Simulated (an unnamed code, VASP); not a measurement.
## TiB2 in two plane-wave programs

Wanted: the spread between two codes on one cell, functional and k mesh. The structure shown comes from an earlier run, which isn't shown and may have moved the atoms alone.

Main program and level: unnamed code; plane waves, with VASP 6.6.1 beside it; LDA.

## Step 1: Starting point

It takes space group P6/mmm (No. 191, hexagonal). The conventional cell has a = 3.028 Å, b = 3.028 Å, c = 3.277 Å, α = 90.00°, β = 90.00°, γ = 120.00°. Ti has 12 B at 2.40 Å nearest. Nearest to B lie 3 B at 1.75 Å and 6 Ti at 2.40 Å. Farther neighbours are not listed.

## Step 2: unnamed code: elastic constants, LDA

The unnamed code runs on its default PAW (the set named soft_2) files.

Elastic constants are differences of stresses under small strains, so they test the stress and the mesh.

input.yaml reads:

```yaml
crystal:
  lattice:
    - [3.0280859215, 0.0, 0.0]
    - [-1.5140429607, 2.6223993328, 0.0]
    - [0.0, 0.0, 3.2774483498]
  atoms:
    - { symbol: Ti, position: [0.0, 0.0, 0.0] }
    - { symbol: B, position: [0.3333333333, 0.6666666667, 0.5] }
    - { symbol: B, position: [0.6666666667, 0.3333333333, 0.5] }
kpoints:
  mp_grid: { grid: [15, 15, 12] }
hamiltonian:
  xc: lda
scf:
  occupations: { method: fermi_dirac, width: 1.0 }
output:
  forces: true
  stress: true
  eigenvalues: true
elastic:
  mode: relaxed_ion
  stencil: two_point
  amplitude: 0.01
```

On the command line:

```console
$ dft run input.yaml --threads 4 --pin off --max-ram 16384MiB --backend cpu --events-out ev --progress --plain --runs-dir out
```

Numbers of over 12 decimals in the logs are rounded to 6 here.

Output:

```text
band count auto-derived: 20 (N_el = 18.0; filled up to band 9; 13 by the electrons, moments and atoms)
Engine: dft, aarch64-unknown-linux-gnu
Pseudopotentials: kind: paw
Pseudopotential: Ti, paw, valence charge 12, recommended cutoff 420 eV (normal), Ti.paw
Pseudopotential: B, paw, valence charge 3, recommended cutoff 420 eV (normal), B.paw
Functional definition: SPW92
  exchange = slater_x
  correlation = pw_c
Crystal: 3 atoms, lattice volume = 26.026 Å³
Basis set: ecut = 420 eV, 515 PW (Γ)
Bands: 20, of which v1, the nominal top of the filled ones, is band 9 counted from 1 (8 counted from 0)
Symmetry: 24 space group operations
Space group: P6/mmm (ITA 191), of the structure as read, at distance tolerance 3.0e-5 Å
k-points: 189 of 2700
Non-local potential: Ti, projectors of the file, l = 0: 3, l = 1: 2, l = 2: 3, l = 3: 1
Non-local potential: B, projectors of the file, l = 0: 2, l = 1: 2, l = 2: 1
PAW form: soft (Blöchl's): semilocal exchange-correlation on the pseudo side does not see the compensation charge
PAW frozen core: Ti, regenerated for the run's functional, and the local potential with it (the file was generated under x = pbe(κ = 0.804, μ = 0.219515), c = pbe(β = 0.066725))
PAW frozen core: B, regenerated for the run's functional, and the local potential with it (the file was generated under x = pbe(κ = 0.804, μ = 0.219515), c = pbe(β = 0.066725))
PAW one-centre angular grid: Ti, 590 points (default); XC on 64 Gauss nodes
PAW one-centre angular grid: B, 110 points (default); XC on 64 Gauss nodes
Initial density: superposition of atomic densities (neutral atoms: chi_scale 0, normalization atom), corrected by the library's trained network
Initial wavefunctions: pseudopotential atomic-orbital guess
Functional: x = slater, c = lda
SCF iter   1: F=—  HF=-2754.708864 eV  |F-HF|=—  |Δ(HF+E_count)|=         —  Δρ=2.39e-2  dr2=2.08e-1  ethr=1.77e-3  ⟨swp⟩=4.9  Hψ=15431  notcnv=0
preconditioner: auto → none  [metal: Δε(μ)=0.097 eV  Ē_g=13.654 eV  σ=1.000 eV  W_gap=0.02  n_scr=8 (ndim 8)  ℏωp=23.0 eV  f_vac=0.000  D(μ)=1.04/eV (n_scr^D=8)  sad-step TF]
SCF iter   2: F=—  HF=-2754.685452 eV  |F-HF|=—  |Δ(HF+E_count)|=   2.34e-2  Δρ=1.65e-2  dr2=1.08e-1  ethr=1.15e-3  ⟨swp⟩=1.0  Hψ=5292  notcnv=0
SCF iter   3: F=—  HF=-2754.662722 eV  |F-HF|=—  |Δ(HF+E_count)|=   2.27e-2  Δρ=2.67e-3  dr2=2.28e-3  ethr=6.00e-4  ⟨swp⟩=1.0  Hψ=3780  notcnv=0
SCF iter   4: F=—  HF=-2754.662233 eV  |F-HF|=—  |Δ(HF+E_count)|=   4.90e-4  Δρ=2.37e-4  dr2=4.29e-6  ethr=1.27e-5  ⟨swp⟩=1.6  Hψ=4711  notcnv=0
SCF iter   5: F=—  HF=-2754.662238 eV  |F-HF|=—  |Δ(HF+E_count)|=   5.71e-6  Δρ=2.74e-5  dr2=2.52e-7  ethr=2.38e-8  ⟨swp⟩=2.2  Hψ=5862  notcnv=0
SCF iter   6: F=—  HF=-2754.662240 eV  |F-HF|=—  |Δ(HF+E_count)|=   1.53e-6  Δρ=3.55e-6  dr2=2.58e-9  ethr=1.40e-9  ⟨swp⟩=1.3  Hψ=4143  notcnv=0
SCF iter   7: F=—  HF=-2754.662240 eV  |F-HF|=—  |Δ(HF+E_count)|=  7.30e-10  Δρ=5.66e-7  dr2=1.16e-10  ethr=1.43e-11  ⟨swp⟩=2.5  Hψ=6160  notcnv=0
SCF iter   8: F=—  HF=-2754.662240 eV  |F-HF|=—  |Δ(HF+E_count)|=  2.82e-11  Δρ=1.02e-7  dr2=4.05e-12  ethr=6.42e-13 (applied; sched 1.00e-12)  ⟨swp⟩=1.0  Hψ=3791  notcnv=0
SCF iter   9: F=-2754.662240 eV  HF=-2754.662240 eV  |F-HF|=4.55e-13  |Δ(HF+E_count)|=  5.00e-12  Δρ=3.32e-9  dr2=9.10e-16  ethr=1.00e-12  ⟨swp⟩=3.0  Hψ=11820  notcnv=0
SCF 1 converged in 9 iterations: F = -2754.662240 eV  dr2 = 9.10e-16
  greatest PAW one-centre occupation: 0.999 electrons in one spin orbital (limit 2), on the Ti atom at site 0 (counted from 0), in its partial waves of l = 0
Crystal: 3 atoms, lattice volume = 25.765 Å³
Basis set: ecut = 420 eV, 511 PW (Γ)
Symmetry: 8 space group operations
k-points: 448 of 2700
Initial density: handed on by an earlier stage of this run
Initial wavefunctions: pseudopotential atomic-orbital guess (no wavefunctions were taken with the density)
iter 1 solved again at ethr=5.48e-4 eV; its pass at ethr=3.10e-3 eV (dr2=9.86e-2 eV) is discarded
[...]
preconditioner: auto → none  [metal: Δε(μ)=0.049 eV  Ē_g=13.944 eV  σ=1.000 eV  W_gap=0.01  n_scr=8 (ndim 8)  ℏωp=23.1 eV  f_vac=0.000  D(μ)=0.93/eV (n_scr^D=8)]
[...]
SCF 18 converged in 8 iterations: F = -2754.660654 eV  dr2 = 4.53e-22
relax step   2: F+E_penalty+E_count = -2754.66065377 eV  Δ(F+E_penalty+E_count) = -1.667e-8 eV  max|allowed force component| = 5.695e-4 eV/Å  Δτ_max = 0.0000 Å  (8 SCF iters, accepted)
[...]
SCF 19 converged in 8 iterations: F = -2754.660654 eV  dr2 = 1.39e-21
relax step   3: F+E_penalty+E_count = -2754.66065378 eV  Δ(F+E_penalty+E_count) = -1.133e-8 eV  max|allowed force component| = 4.705e-6 eV/Å  Δτ_max = 0.0000 Å  (8 SCF iters, accepted)
[...]
SCF iter   1: F=—  HF=-2754.660654 eV  |F-HF|=—  |Δ(HF+E_count)|=         —  Δρ=1.01e-11  dr2=8.09e-21  ethr=1.00e-12  ⟨swp⟩=2.4  Hψ=70525  notcnv=0
iter 2 did not close the SCF: its close was put off for the readings that it lacked (scf_convergence_deferred on its scf_iter line)
SCF iter   2: F=-2754.660654 eV  HF=-2754.660654 eV  |F-HF|=4.55e-13  |Δ(HF+E_count)|=  9.09e-13  Δρ=4.68e-12  dr2=1.86e-21  ethr=5.56e-16 (applied; sched 1.00e-12)  ⟨swp⟩=1.6  Hψ=15603  notcnv=0
iter 3 did not close the SCF: its close was put off for the readings that it lacked (scf_convergence_deferred on its scf_iter line)
SCF iter   3: F=-2754.660654 eV  HF=-2754.660654 eV  |F-HF|=0.00e0  |Δ(HF+E_count)|=  4.55e-13  Δρ=3.00e-12  dr2=7.86e-22  ethr=5.56e-16 (applied; sched 1.00e-12)  ⟨swp⟩=1.0  Hψ=14560  notcnv=0
iter 4 did not close the SCF: its close was put off for the readings that it lacked (scf_convergence_deferred on its scf_iter line)
SCF iter   4: F=-2754.660654 eV  HF=-2754.660654 eV  |F-HF|=4.55e-13  |Δ(HF+E_count)|=    0.00e0  Δρ=8.00e-13  dr2=1.11e-22  ethr=5.56e-16 (applied; sched 1.00e-12)  ⟨swp⟩=1.0  Hψ=14561  notcnv=0
iter 5 did not close the SCF: its close was put off for the readings that it lacked (scf_convergence_deferred on its scf_iter line)
SCF iter   5: F=-2754.660654 eV  HF=-2754.660654 eV  |F-HF|=9.09e-13  |Δ(HF+E_count)|=  4.55e-13  Δρ=3.54e-13  dr2=1.07e-23  ethr=5.56e-16 (applied; sched 1.00e-12)  ⟨swp⟩=1.0  Hψ=14560  notcnv=0
SCF iter   6: F=-2754.660654 eV  HF=-2754.660654 eV  |F-HF|=4.55e-13  |Δ(HF+E_count)|=    0.00e0  Δρ=1.96e-13  dr2=6.17e-24  ethr=1.00e-12  ⟨swp⟩=1.1  Hψ=32081  notcnv=0
SCF 20 converged in 6 iterations: F = -2754.660654 eV  dr2 = 6.17e-24
SCF converged after 9 iterations
Free energy (F): -2754.662240 eV
Harris-Foulkes:  -2754.662240 eV  (|F-HF|=4.55e-13)
Internal energy: -2751.179405 eV  (E = F + TS)
E sigma→0 (E₀):  -2752.920822 eV
Entropy (-TS):   -3.482835 eV (-1160.945 meV/atom)
Fermi energy:    14.514698 eV
--- Per-component energies (eV) ---
  E_band       = -93.488939
  E_kinetic    = 377.429555
  E_local      = -807.952268  (includes V_loc(G=0)·N_el)
  E_nonlocal   = 36.212057
  E_hartree    = 340.646733
  E_xc         = -163.501620
  E_vxc        = -201.532111  (∫ρ·V_xc dr)
  E_paw        = -1144.950637  (= ΣΔE_a)
  E_vpaw       = -178.939717  (= ΣTr[D̂ρ^β])
  E_aug_tail   = 0.000081  (compensation charges beyond the density's cutoff)
  E_ewald      = -1389.480923
  E_core_change = 0.417619  (= ΣΔE_core)
  E_smearing   = -3.482835  (= −TS)
  E_closure    = 0.000000  (closes the sum)
  Σ components = -2754.662240   (vs F -2754.662240, Δ=0.00e0)
--- Forces (eV/Å), atoms counted from 1 ---
  atom   1  Ti    -0.00000000    -0.00000000     0.00000000
  atom   2  B     -0.00000000     0.00000000     0.00000000
  atom   3  B      0.00000000    -0.00000000     0.00000000
  max |Σ_I F_I| component: 1.85e-17 eV/Å
--- Stress (GPa, compression-positive) ---
        0.001127      -0.000000       0.000000
       -0.000000       0.001127      -0.000000
        0.000000      -0.000000       0.002619
  P = ⅓ Tr σ = 0.0016 GPa (0.016 kbar)
--- Band table (eV; the first three rows and the last of 189) ---
  k-point 0: bands = [... 5 lower, 12.1794, 12.2335, 12.2335, 12.6938, 16.8370, 16.8370, 18.3284, 18.3284, ... 7 higher]
  k-point 1: bands = [... 5 lower, 11.3301, 12.3034, 12.3034, 13.4605, 16.6023, 16.6023, 18.1734, 18.1734, ... 7 higher]
  k-point 2: bands = [... 5 lower, 10.2314, 12.5112, 12.5112, 14.3358, 16.0969, 16.0969, 17.7416, 17.7416, ... 7 higher]
  k-point 188: bands = [... 5 lower, 6.2760, 8.9750, 11.6170, 11.6170, 17.4055, 19.1002, 19.1002, 19.3549, ... 7 higher]
--- Elastic constants: 3 strain directions × 2 members + reference (group order 24) ---
  dense FFT box of the reference and of every strained cell: 24×24×24
  strains applied: 11, 33, 23; error gains: componentwise 1.00 (the most a stress slope's error grows in a printed constant), spectral 1.41 (1 for all six strains in a standard setting)
  C = ∂σ_k/∂η_j (tension-positive GPa; Voigt order 11 22 33 23 13 12):
       553.479     74.547     91.570      0.000     -0.000      0.000
        74.547    553.479     91.570     -0.000     -0.000      0.000
        91.648     91.648    336.136     -0.000      0.000      0.000
        -0.000      0.000      0.000    196.473     -0.000      0.000
         0.000     -0.000      0.000      0.000    196.473      0.000
        -0.000     -0.000     -0.000     -0.000      0.000    239.466
  reference stress σ⁰ (GPa):     -0.001     -0.001     -0.003      0.000     -0.000      0.000
  C* (energy form; C + prestress term) asymmetry max|C*_kj − C*_jk| = 7.694e-2 GPa — a small one proves nothing (zero by symmetry where the batch's group is 432, −43m or m−3m); a large one is finite-difference/SCF noise where every solve meets its electron count
  moduli (Voigt/Reuss/Hill, GPa): K = 217.63/208.08/212.85   G = 205.50/198.01/201.76   E = 459.95   ν = 0.140
  mechanically stable: yes (min eigenvalue of sym C = 196.47 GPa)
  the stresses are not corrected for the forces that the relaxations left standing (`elastic.f_tol`)
  strain η (Voigt 11):  stress-route row diagonal C_11 = 553.48 GPa, energy-path curvature d²(F+E_count+ΔE)/dδ²/Ω₀ = 553.53 GPa
         δ    σ_11 (GPa)             F (eV)   n_scf  n_hpsi   n_pw
    -1.000e-2      -5.7047       -2754.6576616       6  105199    517   relax 4 steps, max|allowed force component| 5.08e-6 eV/Å
     1.000e-2       5.3649       -2754.6578430       6  105186    527   relax 3 steps, max|allowed force component| 2.85e-6 eV/Å
  strain η (Voigt 33):  stress-route row diagonal C_33 = 336.14 GPa, energy-path curvature d²(F+E_count+ΔE)/dδ²/Ω₀ = 336.06 GPa
         δ    σ_33 (GPa)             F (eV)   n_scf  n_hpsi   n_pw
    -1.000e-2      -3.4653       -2754.6594412       7   54248    516   relax 0 steps, max|allowed force component| 1.42e-16 eV/Å
     1.000e-2       3.2574       -2754.6595798       6   53328    527   relax 0 steps, max|allowed force component| 1.05e-16 eV/Å
  strain η (Voigt 23):  stress-route row diagonal C_44 = 196.47 GPa, energy-path curvature d²(F+E_count+ΔE)/dδ²/Ω₀ = 196.50 GPa
         δ    σ_23 (GPa)             F (eV)   n_scf  n_hpsi   n_pw
    -1.000e-2      -1.9647       -2754.6606538       6  171175    521   relax 3 steps, max|allowed force component| 4.71e-6 eV/Å
     1.000e-2       1.9647       -2754.6606538       6  171056    521   relax 3 steps, max|allowed force component| 4.71e-6 eV/Å
```

The job ended after 47 s (4 threads of Arm Neoverse V2, shared host; peak memory 0.63 GiB).

(Continued in part 2 of 2.)

[Lines on the potential files, build, host, timing and source positions are cut from VASP's logs without a mark.]

[Logs are printed without paths, hosts, clocks, repeated set-up lines and the standing remarks that a program may print on its own settings, such as how far it seeks lower states.]

[Hosts, paths, dates, database ids (printed as entryN), source tags and the programs' standing remarks are cut or masked in the printed files.]

[VASP runs that did not converge can be left out without a line of their own.]
